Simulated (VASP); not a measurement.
# BiSb (R3m) in VASP: a series of runs, part 2 of 3

VASP 6.6.1. Earlier steps stand in the parts before.

## 3. Single point, r2SCAN (strain -0.030 along x and y, -0.015 along z)

The input, POSCAR:

```
BiSb
1.0
    2.1595067688      1.2467918143      3.9155223264
   -2.1595067688      1.2467918143      3.9155223264
    0.0000000000     -2.4935836286      3.9155223265
Sb Bi
1 1
Direct
    0.7680311600      0.7680311600      0.7680311600
    0.2319674900      0.2319674900      0.2319674900
```

The input, INCAR.step1:

```
SYSTEM = BiSb
ALGO = Normal
EDIFF = 1E-4
ENCUT = 520
GGA = PE
ISMEAR = 0
LASPH = .TRUE.
LCHARG = .FALSE.
LREAL = .FALSE.
LWAVE = .TRUE.
NBANDS = 17
NELM = 100
PREC = Accurate
SIGMA = 0.03
```

The input, INCAR.step2:

```
SYSTEM = BiSb
ALGO = Normal
EDIFF = 1E-7
ENCUT = 520
ISIF = 2
ISMEAR = 0
ISTART = 1
LASPH = .TRUE.
LCHARG = .FALSE.
LMIXTAU = .TRUE.
LREAL = .FALSE.
LWAVE = .FALSE.
METAGGA = R2SCAN
NBANDS = 17
NELM = 100
PREC = Accurate
SIGMA = 0.03
```

The input, KPOINTS:

```
k-points
0
G
  9 9 9
  0 0 0
```

Potentials or basis: VASP PAW PBE potentials, release 64 (Sb, Bi_d).

Command:

```bash
> cat potpaw_PBE.64/Sb/POTCAR potpaw_PBE.64/Bi_d/POTCAR > POTCAR
> cp INCAR.step1 INCAR
> mpirun -np 1 vasp_std > vasp.out
> cp INCAR.step2 INCAR
> mpirun -np 1 vasp_std > vasp.out
```

OUTCAR:

```text
SYSTEM = BiSb
   EDIFF = 1E-7
   ENCUT = 520
   ISIF = 2
   ISMEAR = 0
   ISTART = 1
   LASPH = .TRUE.
   LREAL = .FALSE.
   METAGGA = R2SCAN
   NELM = 100
   PREC = Accurate

 ion  position               nearest neighbor table
   1  0.768  0.768  0.768-   2 2.93   2 2.93   2 2.93   2 3.45   2 3.45   2 3.45
   2  0.232  0.232  0.232-   1 2.93   1 2.93   1 2.93   1 3.45   1 3.45   1 3.45

  LATTYP: Found a trigonal (rhomboedric) cell.
 ALAT       =     4.6421196022
 COS(alpha) =     0.5671808342

  Lattice vectors:

 A1 = (   2.1595067688,   1.2467918143,   3.9155223264)
 A2 = (  -2.1595067688,   1.2467918143,   3.9155223264)
 A3 = (   0.0000000000,  -2.4935836286,   3.9155223265)

Analysis of symmetry for initial positions (statically):
=====================================================================
 Subroutine PRICEL returns:
 Original cell was already a primitive cell.

 Routine SETGRP: Setting up the symmetry group for a
 trigonal (rhombohedral) supercell.

 Subroutine GETGRP returns: Found  6 space group operations
 (whereof  6 operations were pure point group operations)
 out of a pool of 12 trial point group operations.

The static configuration has the point symmetry C_3v.

Analysis of symmetry for dynamics (positions and initial velocities):
=====================================================================
 Subroutine PRICEL returns:
 Original cell was already a primitive cell.

 Routine SETGRP: Setting up the symmetry group for a
 trigonal (rhombohedral) supercell.

 Subroutine GETGRP returns: Found  6 space group operations
 (whereof  6 operations were pure point group operations)
 out of a pool of 12 trial point group operations.

The dynamic configuration has the point symmetry C_3v.

 Subroutine INISYM returns: Found  6 space group operations
 (whereof  6 operations are pure point group operations),
 and found     1 'primitive' translations

----------------------------------------------------------------------------------------

                                     Primitive cell

  volume of cell :      63.2542

  direct lattice vectors                    reciprocal lattice vectors
     2.159506769  1.246791814  3.915522326     0.231534352  0.133676420  0.085131256
    -2.159506769  1.246791814  3.915522326    -0.231534352  0.133676420  0.085131256
     0.000000000 -2.493583629  3.915522327     0.000000000 -0.267352841  0.085131256

  length of vectors
     4.642119602  4.642119602  4.642119602     0.280579529  0.280579529  0.280579529

  position of ions in fractional coordinates (direct lattice)
     0.768031160  0.768031160  0.768031160
     0.231967490  0.231967490  0.231967490

  ion indices of the primitive-cell ions
   primitive index   ion index
                 1           1
                 2           2

----------------------------------------------------------------------------------------

 KPOINTS: k-points

Automatic generation of k-mesh.
 Grid dimensions read from file:
 generate k-points for:    9    9    9

 Generating k-lattice:

  Cartesian coordinates                     Fractional coordinates (reciprocal lattice)
     0.025726039  0.014852936  0.009459028     0.111111111  0.000000000  0.000000000
    -0.025726039  0.014852936  0.009459028     0.000000000  0.111111111  0.000000000
     0.000000000 -0.029705871  0.009459028     0.000000000  0.000000000  0.111111111

  Length of vectors
     0.031175503  0.031175503  0.031175503

  Shift w.r.t. Gamma in fractional coordinates (k-lattice)
     0.000000000  0.000000000  0.000000000

 Subroutine IBZKPT returns following result:
 ===========================================

 Found     85 irreducible k-points:

 Following reciprocal coordinates:
            Coordinates               Weight
  0.000000  0.000000  0.000000      1.000000
  0.111111  0.000000  0.000000      6.000000
  0.222222  0.000000  0.000000      6.000000
  0.333333  0.000000  0.000000      6.000000
  0.444444  0.000000  0.000000      6.000000
  0.111111  0.111111  0.000000      6.000000
[... 16 lines left out ...]
 -0.333333  0.333333  0.000000      6.000000
  0.444444  0.444444  0.000000      6.000000
 [... further k-points ...]
   k-points           NKPTS =     85   k-points in BZ     NKDIM =     85   number of bands    NBANDS=     17
   number of dos      NEDOS =    301   number of ions     NIONS =      2
   total plane-waves  NPLWV =  46656
   dimension x,y,z NGX =    36 NGY =   36 NGZ =   36
   dimension x,y,z NGXF=    72 NGYF=   72 NGZF=   72
   ions per type =               1   1
   NGX,Y,Z   is equivalent  to a cutoff of  12.89, 12.89, 12.89 a.u.
   NGXF,Y,Z  is equivalent  to a cutoff of  25.79, 25.79, 25.79 a.u.
 SYSTEM =  BiSb
   PREC   = accura    normal or accurate (medium, high low for compatibility)
   ISTART =      1    job   : 0-new  1-cont  2-samecut
   ICHARG =      0    charge: 1-file 2-atom 10-const
   ISPIN  =      1    spin polarized calculation?
   LNONCOLLINEAR =      F non collinear calculations
   LSORBIT =      F    spin-orbit coupling
   LASPH  =      T    aspherical Exc in radial PAW
   ENCUT  =  520.0 eV  38.22 Ry    6.18 a.u.   8.63  8.63  8.63*2*pi/ulx,y,z
   NELM   =    100;   NELMIN=  2; NELMDL=  0     # of ELM steps
   EDIFF  = 0.1E-06   stopping-criterion for ELM
   LREAL  =      F    real-space projection
   EDIFFG = 0.1E-05   stopping-criterion for IOM
   NSW    =      0    number of steps for IOM
   IBRION =     -1    ionic relax: 0-MD 1-quasi-New 2-CG
   NFREE  =      0    steps in history (QN), initial steepest desc. (CG)
   ISIF   =      2    stress and relaxation
   ISYM   =      2    0-nonsym 1-usesym 2-fastsym
   POTIM  = 0.5000    time-step for ionic-motion
   TEBEG  =    0.0;   TEEND  =   0.0 temperature during run
   PSTRESS=    0.0 pullay stress
   NELECT =      20.0000    total number of electrons
   NUPDOWN=      -1.0000    fix difference up-down
   EMIN   =  10.00;   EMAX   =-10.00  energy-range for DOS
   EFERMI =   0.00;   METHOD = LEGACY
   ISMEAR =     0;   SIGMA  =   0.03  broadening in eV -4-tet -1-fermi 0-gaus
   EFERMI_NEDOS =   21; number of points for ismear=-14 and -15
   IALGO  =     38    algorithm
   IMIX   =      4    mixing-type and parameters
     AMIX     =   0.40;   BMIX     =  1.00
     AMIX_MAG =   1.60;   BMIX_MAG =  1.00
  volume/ion in A,a.u.               =      31.63       213.43
  Fermi-wavevector in a.u.,A,eV,Ry     =   1.115291  2.107595 16.923945  1.243875
  Thomas-Fermi vector in A             =   2.251895
   LORBIT       =      0    0 simple, 1 ext, 2 COOP (PROOUT), +10 PAW based schemes
   METAGGA = R2SCAN    functional components
   LHFCALC =     F    Hartree Fock is set to
   AEXX    =    0.0000 exact exchange contribution
   IVDW    =     0    specifies the selected vdW correction
   LEPSILON=     F    determine dielectric tensor
   LRPA    =     F    only Hartree local field effects (RPA)
 non-spin polarized calculation
 Gauss-broadening in eV      SIGMA  =   0.03
  energy-cutoff  :      520.00
  volume of cell :       63.25
 maximum number of plane-waves:      1716
   NGX = 17   NGY = 17   NGZ = 17

 number of electron      20.0000002 magnetization

 Free energy of the ion-electron system (eV)
  ---------------------------------------------------
  ext. energy  EPLUGINS =         0.00000000
  ---------------------------------------------------
  free energy    TOTEN  =       -84.15870817 eV

  energy without entropy =      -84.15870817  energy(sigma->0) =      -84.15870817

 E-fermi :   7.1890     XC(G=0): -10.2516

 val. band max:        7.0829267895   @ k =   0.4444   0.3333   0.3333
 cond. band min:       7.2950694503   @ k =   0.4444   0.0000   0.0000
 fundamental gap:      0.2121426608
 Fermi energy:         7.1890191299

 k-point     1 :       0.0000    0.0000    0.0000
  band No.  band energies     occupation
      1     -16.6428      2.00000
      2     -16.6428      2.00000
      3     -16.6133      2.00000
      4     -16.6133      2.00000
      5     -16.6124      2.00000
      6      -6.7623      2.00000
[... 9 lines left out ...]
     16      13.1764      0.00000
     17      14.1025      0.00000
[... 441 lines left out ...]
 k-point    24 :       0.4444    0.4444    0.0000
  band No.  band energies     occupation
      1     -16.6646      2.00000
      2     -16.6322      2.00000
      3     -16.6207      2.00000
      4     -16.6014      2.00000
      5     -16.5951      2.00000
      6      -4.7590      2.00000
[... 9 lines left out ...]
     16      17.1484      0.00000
     17      18.1757      0.00000

 [... further k-points ...]

------------------------ aborting loop because EDIFF is reached ----------------------------------------

  FORCE on cell =-STRESS in cart. coord.  units (eV):
  Direction    XX          YY          ZZ          XY          YZ          ZX
  --------------------------------------------------------------------------------------
  -------------------------------------------------------------------------------------
  Total        2.0127121      2.0127121      1.4084479      0.0000000     -0.0000000      0.0000000
  in kB       50.9803463     50.9803463     35.6748301      0.0000000     -0.0000000      0.0000000
  external PRESSURE =      45.8785075 kB  Pullay stress =       0.0000000 kB

 VOLUME and BASIS-vectors are now :
 -----------------------------------------------------------------------------
  energy-cutoff  :      520.00
  volume of cell :       63.25
      direct lattice vectors                 reciprocal lattice vectors
     2.159506769  1.246791814  3.915522326     0.231534352  0.133676420  0.085131256
    -2.159506769  1.246791814  3.915522326    -0.231534352  0.133676420  0.085131256
     0.000000000 -2.493583629  3.915522327     0.000000000 -0.267352841  0.085131256

 POSITION                                       TOTAL-FORCE (eV/Angst)
 -----------------------------------------------------------------------------------
      0.00000      0.00000      9.02173         0.000000      0.000000     -0.395839
      0.00000      0.00000      2.72482         0.000000     -0.000000      0.395839
 -----------------------------------------------------------------------------------
    total drift:                               -0.000000      0.000000      0.000725

  FREE ENERGIE OF THE ION-ELECTRON SYSTEM (eV)
  ---------------------------------------------------
  free  energy   TOTEN  =       -84.1587081720 eV

  energy  without entropy=      -84.1587081710  energy(sigma->0) =      -84.15870817
```

OSZICAR.step1:

```text
N       E                     dE             d eps       ncg     rms          rms(c)
DAV:   1     0.157298048676E+03    0.15730E+03   -0.99183E+03  2890   0.120E+03
DAV:   2     0.343439733669E+01   -0.15386E+03   -0.15026E+03  3274   0.313E+02
DAV:   3    -0.767355909923E+01   -0.11108E+02   -0.11044E+02  3613   0.900E+01
DAV:   4    -0.796151962001E+01   -0.28796E+00   -0.28784E+00  3490   0.162E+01
DAV:   5    -0.797292356220E+01   -0.11404E-01   -0.11404E-01  4233   0.289E+00    0.232E+00
DAV:   6    -0.794593619860E+01    0.26987E-01   -0.78015E-02  3798   0.192E+00    0.136E+00
DAV:   7    -0.794479708800E+01    0.11391E-02   -0.21645E-02  3371   0.863E-01    0.560E-01
DAV:   8    -0.794510226626E+01   -0.30518E-03   -0.31661E-03  3630   0.383E-01    0.428E-02
DAV:   9    -0.794509122355E+01    0.11043E-04   -0.24288E-04  3073   0.106E-01
   1 F= -.79450912E+01 E0= -.79450912E+01  d E =-.411568E-07
```

Run time: 12 min. Hardware: 1 thread of Oxide Virtual Turin-like, shared host; peak memory 0.25 GiB.

What came out:

```yaml
Free_energy: -84.1587 eV
Pressure: 4.6 GPa
Largest_force: 0.396 eV/Å
Band_gap_on_the_k_mesh: 0.21 eV (least direct gap 0.69 eV)
```

Forces in eV/Å, atoms in the order of the input:
```
Sb   0.000  0.000 -0.396
Bi   0.000  0.000  0.396
```

Levels at points of the mesh, in eV from the valence-band top:
```tsv
k point	band 7	band 8	band 9	band 10	band 11	band 12	band 13	band 14
(0.00, 0.00, 0.00)	-5.97	-2.17	-1.56	-1.56	2.33	3.03	3.03	6.05
```

Caveat: the cell differs from its parent crystal (strain -0.030 along x and y, -0.015 along z); the cell stands under pressure; the PAW data sets were made with another functional, which shifts forces and pressure a little; spin-orbit coupling is left out, which moves the levels of the heavy elements.

## 4. Single point, r2SCAN (strain -0.030 along x and y, +0.000 along z)

The input, POSCAR:

```
BiSb
1.0
    2.1595067688      1.2467918143      3.9751495700
   -2.1595067688      1.2467918143      3.9751495700
    0.0000000000     -2.4935836286      3.9751495700
Sb Bi
1 1
Direct
    0.7680311600      0.7680311600      0.7680311600
    0.2319674900      0.2319674900      0.2319674900
```

The input, INCAR.step1:

```
  PREC = Accurate
  ENCUT = 520
  ISMEAR = 0
  SIGMA = 0.03
  LREAL = False
  LASPH = True
  NELM = 100
  NBANDS = 17
  GGA = PE
  ALGO = Normal
  EDIFF = 1E-4
  LWAVE = True
  LCHARG = False
```

The input, INCAR.step2:

```
  PREC = Accurate
  ENCUT = 520
  EDIFF = 1E-6
  ISMEAR = 0
  SIGMA = 0.03
  LREAL = False
  LASPH = True
  NELM = 100
  ALGO = Normal
  ISIF = 2
  LWAVE = False
  LCHARG = True
  METAGGA = R2SCAN
  LMIXTAU = True
  LELF = True
  LVHAR = True
  NBANDS = 17
  ISTART = 1
```

The input, KPOINTS:

```
regular mesh
0
Gamma
  9 9 9
```

Command:

```bash
> cat potpaw_PBE.64/Sb/POTCAR potpaw_PBE.64/Bi_d/POTCAR > POTCAR
> cp INCAR.step1 INCAR
> mpirun -np 1 vasp_std > vasp.out
> cp INCAR.step2 INCAR
> mpirun -np 1 vasp_std > vasp.out
```

Run time: 11 min. Hardware: 1 thread of Oxide Virtual Turin-like, shared host; peak memory 0.24 GiB.

It converged, with:

| Quantity | Value |
| --- | --- |
| Free energy | -84.1771 eV |
| Pressure | 3.7 GPa |
| Largest force | 0.269 eV/Å |
| Band gap on the k mesh | 0.13 eV (least direct gap 0.69 eV) |

Forces in eV/Å, atoms in the order of the input:
```
Sb   0.000  0.000 -0.269
Bi   0.000  0.000  0.269
```

Stress tensor (GPa, compression positive):
```
4.30 0.00 0.00
0.00 4.30 0.00
0.00 0.00 2.46
```

Levels at points of the mesh, in eV from the valence-band top:
```csv
k point,band 6,band 7,band 8,band 9,band 10,band 11,band 12,band 13,band 14,band 15
"(0.00, 0.00, 0.00)",-13.80,-6.14,-2.30,-1.54,-1.54,2.26,2.93,2.93,5.98,6.10
```

Caveat: the cell differs from its parent crystal (strain -0.030 along x and y, +0.000 along z); the cell stands under pressure; the PAW data sets were made with another functional, which shifts forces and pressure a little; spin-orbit coupling is left out, which moves the levels of the heavy elements. A k mesh can miss the band edges.

(Continued in part 3 of 3.)

The gap in the log of VASP goes by the Fermi energy; the results here count the filled bands.